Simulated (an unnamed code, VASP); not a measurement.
## BeSe: VASP beside the unnamed code

Aim: how closely do two programs agree when they are given the same cell, functional and k mesh?

Method: plane waves, with VASP 6.6.1 beside it; band structure at PBE0, in the unnamed code.

The database entry behind the starting cell differs from later determinations by our own check (about 1.3 % short), so it need not match the best structure at ambient conditions.

**1. The structure**

Symmetry: F-43m, No. 216, cubic system. Conventional cell: a = 5.070 Å, b = 5.070 Å, c = 5.070 Å, α = 90.00°, β = 90.00°, γ = 90.00°. Se has 4 Be at 2.20 Å nearest. Be has 4 Se at 2.20 Å nearest. Farther neighbours and most contacts between anions are not listed.

Structure file:

```xyz
2
Lattice="0.0000 2.5350 2.5350 2.5350 0.0000 2.5350 2.5350 2.5350 0.0000" Properties=species:S:1:pos:R:3 pbc="T T T"
Se    3.8025    3.8025    3.8025
Be    0.0000    0.0000    0.0000
```

**2. VASP: band structure, PBE0**

Levels along a path test the potential and the projectors away from the mesh points.

Lines of VASP's logs that name or quote its potential files are left out.

INCAR

```
SYSTEM = BeSe
PREC = Accurate
ENCUT = 350
EDIFF = 1E-06
NELM = 100
ISMEAR = 0
SIGMA = 0.03
LREAL = .FALSE.
ALGO = Normal
LHFCALC = .TRUE.
AEXX = 0.25
GGA = PE
LASPH = .TRUE.
NBANDS = 10
PRECFOCK = Fast
HFRCUT = -1
LORBIT = 11
LWAVE = .FALSE.
LCHARG = .FALSE.
KPAR = 4
```

POSCAR

```
BeSe
1.0
    0.0000000000      2.5350000000      2.5350000000
    2.5350000000      0.0000000000      2.5350000000
    2.5350000000      2.5350000000      0.0000000000
Se Be
1 1
Direct
    0.7500000000      0.7500000000      0.7500000000
    0.0000000000      0.0000000000      0.0000000000
```

KPOINTS

```
Automatic mesh
0
Gamma
5 5 5
0 0 0
```

KPOINTS_OPT

```
Line mode
10
Line-mode
Reciprocal
  0.00000000   0.00000000   0.00000000 GAMMA
  0.50000000   0.00000000   0.50000000 X

  0.50000000   0.00000000   0.50000000 X
  0.50000000   0.25000000   0.75000000 W

  0.50000000   0.25000000   0.75000000 W
  0.37500000   0.37500000   0.75000000 K

  0.37500000   0.37500000   0.75000000 K
  0.00000000   0.00000000   0.00000000 GAMMA

  0.00000000   0.00000000   0.00000000 GAMMA
  0.50000000   0.50000000   0.50000000 L

  0.50000000   0.50000000   0.50000000 L
  0.62500000   0.25000000   0.62500000 U

  0.62500000   0.25000000   0.62500000 U
  0.50000000   0.25000000   0.75000000 W

  0.50000000   0.25000000   0.75000000 W
  0.50000000   0.50000000   0.50000000 L

  0.50000000   0.50000000   0.50000000 L
  0.37500000   0.37500000   0.75000000 K

  0.62500000   0.25000000   0.62500000 U
  0.50000000   0.00000000   0.50000000 X
```

PAW data sets: Se and Be (PBE family, release 64).

Command:

```sh
> mpirun -np 4 vasp_std
```

Numbers of over 12 decimals in the logs are rounded to 6 here.

What it wrote:

```text
[banner, memory and clock lines left out]
running    4 mpi-ranks, on    1 nodes
 distrk:  each k-point on    1 cores,    4 groups
 distr:  one band on    1 cores,    1 groups

 POSCAR found type information on POSCAR SeBe
 POSCAR found :  2 types and       2 ions
 LDA part: xc-table for (Slater+PW92), standard interpolation
 found WAVECAR, reading the header
 POSCAR, INCAR and KPOINTS ok, starting setup
 FFT: planning ... GRIDC
 FFT: planning ... GRID_SOFT
 FFT: planning ... GRID
 HFRCUT set to (new)   9.906687
 reading WAVECAR
 the WAVECAR file was read successfully
 initial charge from wavefunction
 entering main loop
       N       E                     dE             d eps       ncg     rms          rms(c)
DAV:   1    -0.106686372974E+02   -0.10669E+02   -0.55700E-01   222   0.554E+00    0.202E+00
DAV:   2    -0.106734266429E+02   -0.47893E-02   -0.76550E-03   218   0.532E-01    0.137E+00
DAV:   3    -0.106727221758E+02    0.70447E-03   -0.43244E-04   224   0.146E-01    0.786E-01
DAV:   4    -0.106724454664E+02    0.27671E-03   -0.10882E-04   228   0.750E-02    0.440E-01
DAV:   5    -0.106723548458E+02    0.90621E-04   -0.38392E-05   272   0.462E-02    0.245E-01
DAV:   6    -0.106723263480E+02    0.28498E-04   -0.12275E-05   244   0.272E-02    0.135E-01
DAV:   7    -0.106723179454E+02    0.84027E-05   -0.41155E-06   276   0.162E-02    0.737E-02
DAV:   8    -0.106723158536E+02    0.20917E-05   -0.14898E-06   216   0.970E-03    0.399E-02
DAV:   9    -0.106723155823E+02    0.27139E-06   -0.55970E-07   138   0.601E-03
   1 F= -.10672316E+02 E0= -.10672316E+02  d E =-.606632E-21
 Start KPOINTS_OPT (optional k-point list driver)
k-point batch [1-10\100]
       N       E                     dE             ncg
DAV:   1     0.105558476623E+03   -0.13788E+04      200
DAV:   2    -0.176881391024E+03   -0.28244E+03      284
DAV:   3    -0.193767175059E+03   -0.16886E+02      276
DAV:   4    -0.193894346887E+03   -0.12717E+00      264
DAV:   5    -0.193894980188E+03   -0.63330E-03      272
DAV:   6    -0.193894981869E+03   -0.16808E-05      270
DAV:   7    -0.193894981878E+03   -0.92963E-08      276
[...]
k-point batch [91-100\100]
       N       E                     dE             ncg
DAV:   1    -0.422618531895E+02   -0.29972E+04      200
DAV:   2    -0.275299475118E+03   -0.23304E+03      266
DAV:   3    -0.286621299158E+03   -0.11322E+02      290
DAV:   4    -0.286721252227E+03   -0.99953E-01      304
DAV:   5    -0.286721579517E+03   -0.32729E-03      296
DAV:   6    -0.286721579949E+03   -0.43274E-06      266
```

From OUTCAR (step 2):

```text
ion  position               nearest neighbor table
   1  0.750  0.750  0.750-   2 2.20   2 2.20   2 2.20   2 2.20
   2  0.000  0.000  0.000-   1 2.20   1 2.20   1 2.20   1 2.20

  LATTYP: Found a face centered cubic cell.
 ALAT       =     5.0700000000

 Subroutine GETGRP returns: Found 24 space group operations
 (whereof 24 operations were pure point group operations)

The static configuration has the point symmetry T_d .

 Found     10 irreducible k-points:

   k-points           NKPTS =     10   k-points in BZ     NKDIM =    125   number of bands    NBANDS=     10

   dimension x,y,z NGX =    24 NGY =   24 NGZ =   24
   dimension x,y,z NGXF=    48 NGYF=   48 NGZF=   48

   ENCUT  =  350.0 eV  25.72 Ry    5.07 a.u.   5.47  5.47  5.47*2*pi/ulx,y,z

   NELECT =       8.0000    total number of electrons

 k-points in reciprocal lattice and weights: Automatic mesh
   0.00000000  0.00000000  0.00000000       0.008
   0.20000000  0.00000000  0.00000000       0.064
   0.40000000  0.00000000  0.00000000       0.064
   0.20000000  0.20000000  0.00000000       0.048
   0.40000000  0.20000000  0.00000000       0.192
  -0.40000000  0.20000000  0.00000000       0.192
  -0.20000000  0.20000000  0.00000000       0.096
   0.40000000  0.40000000  0.00000000       0.048
  -0.40000000  0.40000000  0.00000000       0.096
  -0.40000000  0.40000000  0.20000000       0.192

  exchange ACFDT corr.  =         0.00000000  see jH, gK, PRB 81, 115126

 average (electrostatic) potential at core
       1 -49.6040       2 -33.1897

 E-fermi :   3.0189

 k-point     1 :       0.0000    0.0000    0.0000
  band No.  band energies     occupation
      1     -12.6458      2.00000
      2       2.8267      2.00000
      3       2.8267      2.00000
      4       2.8267      2.00000
      5       9.3351      0.00000
      6       9.6223      0.00000
      7       9.6223      0.00000
      8       9.6223      0.00000
      9      17.1292      0.00000
    ...

 k-point     2 :       0.2000    0.0000    0.0000
  band No.  band energies     occupation
      1     -12.2018      2.00000
      2      -0.0910      2.00000
      3       2.3067      2.00000
      4       2.3067      2.00000
      5       9.2625      0.00000
      6      10.4236      0.00000
      7      10.4236      0.00000
      8      12.5609      0.00000
      9      16.0621      0.00000
    ...

 k-point     3 :       0.4000    0.0000    0.0000
  band No.  band energies     occupation
      1     -11.2275      2.00000
      2      -3.2957      2.00000
      3       1.6709      2.00000
      4       1.6709      2.00000
      5       9.0881      0.00000
      6      10.6730      0.00000
      7      10.6730      0.00000
      8      14.8198      0.00000
      9      17.9324      0.00000
    ...

  energy-cutoff  :      350.00
  volume of cell :       32.58
      direct lattice vectors                 reciprocal lattice vectors
     0.000000000  2.535000000  2.535000000    -0.197238659  0.197238659  0.197238659
     2.535000000  0.000000000  2.535000000     0.197238659 -0.197238659  0.197238659
     2.535000000  2.535000000  0.000000000     0.197238659  0.197238659 -0.197238659

 POSITION                                       TOTAL-FORCE (eV/Angst)
 -----------------------------------------------------------------------------------
      3.80250      3.80250      3.80250         0.000000     -0.000000      0.000000
      0.00000      0.00000      0.00000        -0.000000      0.000000     -0.000000
 -----------------------------------------------------------------------------------
    total drift:                               -0.000000     -0.000000     -0.000000

  FREE ENERGIE OF THE ION-ELECTRON SYSTEM (eV)
  ---------------------------------------------------
  free  energy   TOTEN  =       -10.6723155823 eV

  energy  without entropy=      -10.6723155823  energy(sigma->0) =      -10.67231558

 total charge
# of ion       s       p       d       tot
------------------------------------------
    1        1.432   2.606   0.034   4.073
    2        0.385   0.643   0.000   1.028
--------------------------------------------------
tot          1.817   3.249   0.034   5.101

[... 3 further parts left out ...]
```

The k-mesh is coarse for unscreened exact exchange, which converges slowly with it.

**3. The unnamed code: band structure, PBE0**

The unnamed code runs on its default PAW (the set named soft_2) files.

The same cell, functional, mesh and smearing now go to the unnamed code, which takes its cutoff from its data sets.

input.yaml

```yaml
crystal:
  lattice:
    - [0.0, 2.535, 2.535]
    - [2.535, 0.0, 2.535]
    - [2.535, 2.535, 0.0]
  atoms:
    - { symbol: Se, position: [0.75, 0.75, 0.75] }
    - { symbol: Be, position: [0.0, 0.0, 0.0] }
hamiltonian:
  xc: pbe0
  pseudopotentials: { kind: paw }
kpoints:
  mp_grid: { grid: [5, 5, 5] }
  band_path:
    path:
      - [0.0, 0.0, 0.0]
      - [0.5, 0.0, 0.5]
      - [0.5, 0.22222, 0.72222]
      - [0.40278, 0.34722, 0.75]
      - [0.125, 0.125, 0.25]
      - [0.27778, 0.27778, 0.27778]
      - [0.55556, 0.38889, 0.55556]
      - [0.58333, 0.25, 0.66667]
      - [0.5, 0.30556, 0.69444]
      - [0.48611, 0.48611, 0.52778]
      - [0.625, 0.25, 0.625]
      - [0.5, 0.0, 0.5]
    npoints: 1
scf:
  occupations: { method: gaussian, width: 0.03 }
  n_extra_bands: 7
output:
  forces: true
  stress: true
  eigenvalues: true
  write_density: true
  write_potential: true
  elf: true
  volumetric_format: npy
```

Command:

```sh
> dft run input.yaml --threads 4 --pin off --max-ram 9216MiB --backend cpu --events-out ev --progress --plain --runs-dir out
```

What it wrote:

```text
Warning: output.stress: scf.convergence.dr2_threshold = 1e-7 eV (the SCF's general default) is looser than the 2e-10 eV advised for a printed stress (1e-10 eV for each atom of the cell: 2). What an SCF threshold leaves in a stress goes as its square root, and in the free energy as the threshold itself, and one threshold admits the most on a small cell: [figures from the program's tests cut] Set scf.convergence.dr2_threshold to 2e-10 eV or tighter. The threshold is an SCF's pass mark: one that does not reach it within its budget of iterations ends unconverged, or closes short of it on a stop that the run arms, and scf.convergence.dr2_threshold's page says what that costs each kind of run
Warning: output.stress: scf.exx.energy_threshold = 1e-6 eV is looser than the 2e-8 eV advised for a stress under a hybrid functional (1e-8 eV for each atom of the cell: 2). Every SCF of the exchange loop can meet its threshold on dr2 while the loop round them stops early: no threshold on dr2 bounds what that leaves in the stress. Set scf.exx.energy_threshold to 2e-8 eV or tighter. The threshold is the loop's pass mark: a loop that does not reach it within its budget of cycles ends unconverged, and scf.exx.energy_threshold's page has the law
scf.n_extra_bands = 7 over 9 filled bands (N_el = 18.0): the run solves 16 bands
Engine: dft, aarch64-unknown-linux-gnu
Pseudopotentials: kind: paw
Pseudopotential: Se, paw, valence charge 16, recommended cutoff 420 eV (normal), Se.paw
Pseudopotential: Be, paw, valence charge 2, recommended cutoff 420 eV (normal), Be.paw
Functional definition: PBE0
  parameter a = 0.25
  parameter kappa = 0.804
  parameter beta = 0.066725
  exchange = (1 - a)*pbe_x(kappa = kappa, mu = beta*pi^2/3) + a*exact_x
  correlation = pbe_c(beta = beta)
Crystal: 2 atoms, lattice volume = 32.581 Å³
Basis set: ecut = 420 eV, 609 PW (Γ), exchange–correlation on 48×48×48 points (8 copies of the dense FFT grid, shifted against one another)
Bands: 16, of which v1, the nominal top of the filled ones, is band 9 counted from 1 (8 counted from 0)
Symmetry: 24 space group operations
Space group: F-43m (ITA 216), of the structure as read, at distance tolerance 3.2e-5 Å
k-points: 10 of 125 (time reversal used)
Non-local potential: Se, projectors of the file, l = 0: 2, l = 1: 2, l = 2: 3, l = 3: 1
Non-local potential: Be, projectors of the file, l = 0: 2, l = 1: 2, l = 2: 1
PAW form: soft (Blöchl's): semilocal exchange-correlation on the pseudo side does not see the compensation charge
PAW frozen core: Se, regenerated for the run's functional, and the local potential with it (the file was generated under x = pbe(κ = 0.804, μ = 0.219515), c = pbe(β = 0.066725))
PAW frozen core: Be, regenerated for the run's functional, and the local potential with it (the file was generated under x = pbe(κ = 0.804, μ = 0.219515), c = pbe(β = 0.066725))
PAW one-centre angular grid: Se, 590 points (default); XC on 64 Gauss nodes
PAW one-centre angular grid: Be, 110 points (default); XC on 64 Gauss nodes
Initial density: superposition of atomic densities (neutral atoms: chi_scale 0, normalization atom), corrected by the library's trained network
Initial wavefunctions: pseudopotential atomic-orbital guess
Functional: x = pbe(κ = 0.804, μ = 0.219515), c = pbe(β = 0.066725), warm-up for x = 0.75 pbe(κ = 0.804, μ = 0.219515) + 0.25 exact, c = pbe(β = 0.066725)
SCF iter   1: F=—  HF=-5563.384781 eV  |F-HF|=—  |Δ(HF+E_count)|=         —  Δρ=5.37e-4  dr2=4.74e-5  ethr=1.77e-3  ⟨swp⟩=2.0  Hψ=1060  notcnv=0
preconditioner: auto → none  [insulator: Δε(μ)=2.787 eV  Ē_g=15.196 eV  σ=0.030 eV  W_gap=1.00  n_scr=8 (ndim 8)  ℏωp=18.4 eV  f_vac=0.008  D(μ)=0.00/eV (n_scr^D=0)]
SCF iter   2: F=-5563.384782 eV  HF=-5563.384760 eV  |F-HF|=2.22e-5  |Δ(HF+E_count)|=   2.14e-5  Δρ=2.42e-4  dr2=9.94e-6  ethr=2.63e-7  ⟨swp⟩=3.6  Hψ=397  notcnv=0  defer=1
SCF 1 stopped early in 2 iterations: F = -5563.384782 eV  dr2 = 9.94e-6
  greatest PAW one-centre occupation: 1.000 electrons in one spin orbital (limit 2), on the Se atom at site 0 (counted from 0), in its partial waves of l = 2
Initial density: handed on by an earlier stage of this run
Initial wavefunctions: those handed on with the density
Functional: x = 0.75 pbe(κ = 0.804, μ = 0.219515) + 0.25 exact, c = pbe(β = 0.066725)
Frozen-core exchange: fock
SCF iter   1: F=—  HF=-5565.179838 eV  |F-HF|=—  |Δ(HF+E_count)|=         —  Δρ=3.43e-3  dr2=3.65e-3  ethr=5.52e-7  ⟨swp⟩=6.2  Hψ=730  notcnv=0
preconditioner: auto → none  [insulator: Δε(μ)=4.323 eV  Ē_g=17.729 eV  σ=0.030 eV  W_gap=1.00  n_scr=8 (ndim 8)  ℏωp=18.4 eV  f_vac=0.008  D(μ)=0.00/eV (n_scr^D=0)]
SCF iter   2: F=—  HF=-5565.175100 eV  |F-HF|=—  |Δ(HF+E_count)|=   4.74e-3  Δρ=1.89e-3  dr2=7.95e-4  ethr=5.52e-7  ⟨swp⟩=4.0  Hψ=482  notcnv=0
SCF iter   3: F=—  HF=-5565.174961 eV  |F-HF|=—  |Δ(HF+E_count)|=   1.39e-4  Δρ=7.16e-4  dr2=3.41e-4  ethr=5.52e-7  ⟨swp⟩=3.0  Hψ=287  notcnv=0
SCF iter   4: F=—  HF=-5565.178407 eV  |F-HF|=—  |Δ(HF+E_count)|=   3.45e-3  Δρ=4.05e-4  dr2=3.37e-5  ethr=3.37e-7  ⟨swp⟩=4.0  Hψ=434  notcnv=0
iter 5 solved again at ethr=3.53e-9 eV; its pass at ethr=1.71e-7 eV (dr2=6.35e-7 eV) is discarded
SCF iter   5: F=—  HF=-5565.178390 eV  |F-HF|=—  |Δ(HF+E_count)|=   1.68e-5  Δρ=5.63e-5  dr2=5.19e-6  ethr=3.53e-9  ⟨swp⟩=2.8  Hψ=640  notcnv=0  defer=4
SCF iter   6: F=-5565.178430 eV  HF=-5565.178429 eV  |F-HF|=4.74e-7  |Δ(HF+E_count)|=   3.93e-5  Δρ=4.64e-5  dr2=6.56e-7  ethr=3.49e-9  ⟨swp⟩=4.0  Hψ=384  notcnv=0
SCF 2 stopped early in 6 iterations: F = -5565.178430 eV  dr2 = 6.56e-7
hybrid outer 1: dexx = +3.947e-3 eV, tail = 4.65e-5 eV
Frozen-core exchange: fock
SCF iter   1: F=—  HF=-5565.178585 eV  |F-HF|=—  |Δ(HF+E_count)|=         —  Δρ=4.15e-5  dr2=2.20e-7  ethr=1.29e-6  ⟨swp⟩=2.6  Hψ=327  notcnv=0
preconditioner: auto → none  [insulator: Δε(μ)=4.339 eV  Ē_g=17.719 eV  σ=0.030 eV  W_gap=1.00  n_scr=8 (ndim 8)  ℏωp=18.4 eV  f_vac=0.008  D(μ)=0.00/eV (n_scr^D=0)]
SCF iter   2: F=—  HF=-5565.178585 eV  |F-HF|=—  |Δ(HF+E_count)|=   1.84e-7  Δρ=1.46e-5  dr2=6.12e-8  ethr=1.06e-9  ⟨swp⟩=4.0  Hψ=427  notcnv=0
SCF iter   3: F=—  HF=-5565.178585 eV  |F-HF|=—  |Δ(HF+E_count)|=   3.56e-9  Δρ=5.35e-6  dr2=2.76e-8  ethr=1.70e-10  ⟨swp⟩=3.0  Hψ=309  notcnv=0
SCF iter   4: F=-5565.178585 eV  HF=-5565.178585 eV  |F-HF|=7.10e-9  |Δ(HF+E_count)|=   1.70e-7  Δρ=5.76e-6  dr2=1.07e-8  ethr=1.70e-11  ⟨swp⟩=4.0  Hψ=501  notcnv=0
SCF 3 converged in 4 iterations: F = -5565.178585 eV  dr2 = 1.07e-8
  Residual-converged pass: ⟨swp⟩=2.0  Hψ=190  notcnv=0  max |occ|·‖R‖ = 2.2e-6 eV (tolerance 2.4e-6 eV)  dr2=1.07e-8  dr2_onsite=3.63e-10  max |Δocc| = 0.0e0
hybrid outer 2: dexx = +2.426e-7 eV, tail = 3.58e-8 eV, Δε = 2.22e-3 eV (about 1.56e-4 eV left of the loop's levels)
NSCF: frozen V_eff on 12 k-points
hybrid SCF converged: 2 outer / 10 inner (+2 warm-up), last move |dexx| = 2.43e-7 eV, tail = 3.58e-8 eV
Stability not checked: this state was not tested for a lower state beside it, because the functional holds exact exchange (a hybrid, or Hartree-Fock), whose exchange loop this test does not read (fock_operator; see scf.lower_state_search)
Free energy (F): -5565.178585 eV
Frozen-core exchange: fock
Harris-Foulkes:  -5565.178585 eV  (|F-HF|=7.10e-9)
Internal energy: -5565.178585 eV  (E = F + TS)
E sigma→0 (E₀):  -5565.178585 eV
Fermi energy:    8.805061 eV
--- Per-component energies (eV) ---
  E_band       = -432.623820
  E_kinetic    = 140.000562
  E_local      = -2480.520266  (includes V_loc(G=0)·N_el)
  E_nonlocal   = -592.493085
  E_hartree    = 1229.638450
  E_xc         = -96.203830
  E_vxc        = -92.921536  (∫ρ·V_xc dr)
  E_exx        = -78.762097  (= α·E_x^exact, valence–valence)
  E_paw        = -1920.018843  (= ΣΔE_a)
  E_vpaw       = 291.555164  (= ΣTr[D̂ρ^β])
  E_aug_tail   = -0.000584  (compensation charges beyond the density's cutoff)
  E_ewald      = -1765.714693
  E_core_change = -1.104200  (= ΣΔE_core)
  E_smearing   = -0.000000  (= −TS)
  E_closure    = -0.000000  (closes the sum)
  Σ components = -5565.178585   (vs F -5565.178585, Δ=0.00e0)
--- Forces (eV/Å), atoms counted from 1 ---
  atom   1  Se    -0.00000000     0.00000000     0.00000000
  atom   2  Be    -0.00000000     0.00000000     0.00000000
  max |Σ_I F_I| component: 3.37e-16 eV/Å
--- Stress (GPa, compression-positive) ---
        4.132138       0.000000      -0.000000
       -0.000000       4.132138       0.000000
       -0.000000       0.000000       4.132138
  P = ⅓ Tr σ = 4.1321 GPa (41.321 kbar)
--- Band table (eV; the first three rows and the last of 10) ---
  k-point 0: bands = [... 5 lower, -8.8469, 6.6356, 6.6356, 6.6356, 13.1370, 13.4249, 13.4249, 13.4249, ... 3 higher]
  k-point 1: bands = [... 5 lower, -8.3934, 3.7015, 6.1098, 6.1098, 13.0597, 14.2288, 14.2288, 16.3693, ... 3 higher]
  k-point 2: bands = [... 5 lower, -7.4221, 0.4985, 5.4756, 5.4756, 12.8867, 14.4770, 14.4770, 18.6120, ... 3 higher]
  k-point 9: bands = [... 5 lower, -6.7814, 1.2713, 2.5164, 3.6191, 13.8917, 14.9528, 15.8819, 19.2355, ... 3 higher]
```

Wall time 29 s (4 threads of Arm Neoverse N1, shared host); peak memory 0.69 GiB.

**4. Differences**

Known differences besides the PAW data sets themselves: exact exchange at q = 0 is treated differently, which shows on coarse meshes; VASP keeps PBE cores, the unnamed code makes them for the functional; the data sets hold 18 valence electrons in the unnamed code (default PAW (the set named soft_2) files) and 8 in VASP; the cutoff is 420 eV in the unnamed code and 350 eV in VASP; VASP takes a coarser grid for exact exchange (PRECFOCK = Fast). Total energies have different zeros and are not compared.

Both answers:

```
                     quantity  unnamed  VASP  difference
gap over the path points (eV)   4.059  4.076      -0.017
```

Levels at points of the path, from each program's valence-band top (eV; 3 filled, then empty):

| k (reciprocal lattice) | unnamed code | VASP |
| --- | --- | --- |
| 0.000 0.000 0.000 | 0.00 0.00 0.00 6.50 6.79 6.79 | 0.00 0.00 0.00 6.51 6.79 6.79 |
| 0.500 0.000 0.500 | -5.91 -3.09 -3.09 4.06 5.80 14.45 | -5.89 -3.08 -3.08 4.08 5.81 14.43 |
| 0.500 0.222 0.722 | -5.18 -4.36 -3.81 7.54 8.88 9.68 | -5.17 -4.35 -3.79 7.54 8.88 9.68 |
| 0.403 0.347 0.750 | -5.40 -4.66 -2.72 5.53 8.75 11.62 | -5.38 -4.64 -2.71 5.55 8.76 11.62 |
| 0.125 0.125 0.250 | -2.65 -1.37 -0.27 6.94 7.37 7.81 | -2.63 -1.35 -0.26 6.95 7.37 7.81 |
| 0.278 0.278 0.278 | -4.40 -0.83 -0.83 6.34 7.85 7.85 | -4.39 -0.82 -0.82 6.36 7.86 7.86 |
| 0.556 0.389 0.556 | -6.30 -2.74 -1.72 6.49 8.50 9.02 | -6.29 -2.72 -1.71 6.50 8.51 9.02 |
| 0.583 0.250 0.667 | -5.37 -4.63 -2.87 5.80 8.78 11.24 | -5.36 -4.62 -2.86 5.81 8.78 11.24 |
| 0.500 0.306 0.694 | -5.37 -4.39 -3.21 7.59 8.41 10.36 | -5.36 -4.38 -3.20 7.60 8.42 10.36 |
| 0.486 0.486 0.528 | -6.63 -1.37 -1.28 6.33 7.74 7.87 | -6.61 -1.36 -1.27 6.34 7.75 7.87 |

Among the levels compared (up to four filled and three empty ones at each point), filled levels agree within 18 meV and empty ones within 18 meV.

**5. Results**

```json
{
  "difference in gap over the path points (band structure, PBE0)": "-0.017 eV"
}
```

What this shows: The difference in gap over the path points is -0.017 eV (band structure, PBE0), within the 0.08 eV picked in this series as the mark of a large difference. How closely two codes agree says nothing of how well the functional describes the real material.

[Lines on the potential files, build, host, timing and source positions are cut from VASP's logs without a mark.]

[Logs are printed without paths, hosts, clocks, repeated set-up lines and the standing remarks that a program may print on its own settings, such as how far it seeks lower states.]

[Hosts, paths, dates, database ids (printed as entryN), source tags and the programs' standing remarks are cut or masked in the printed files.]
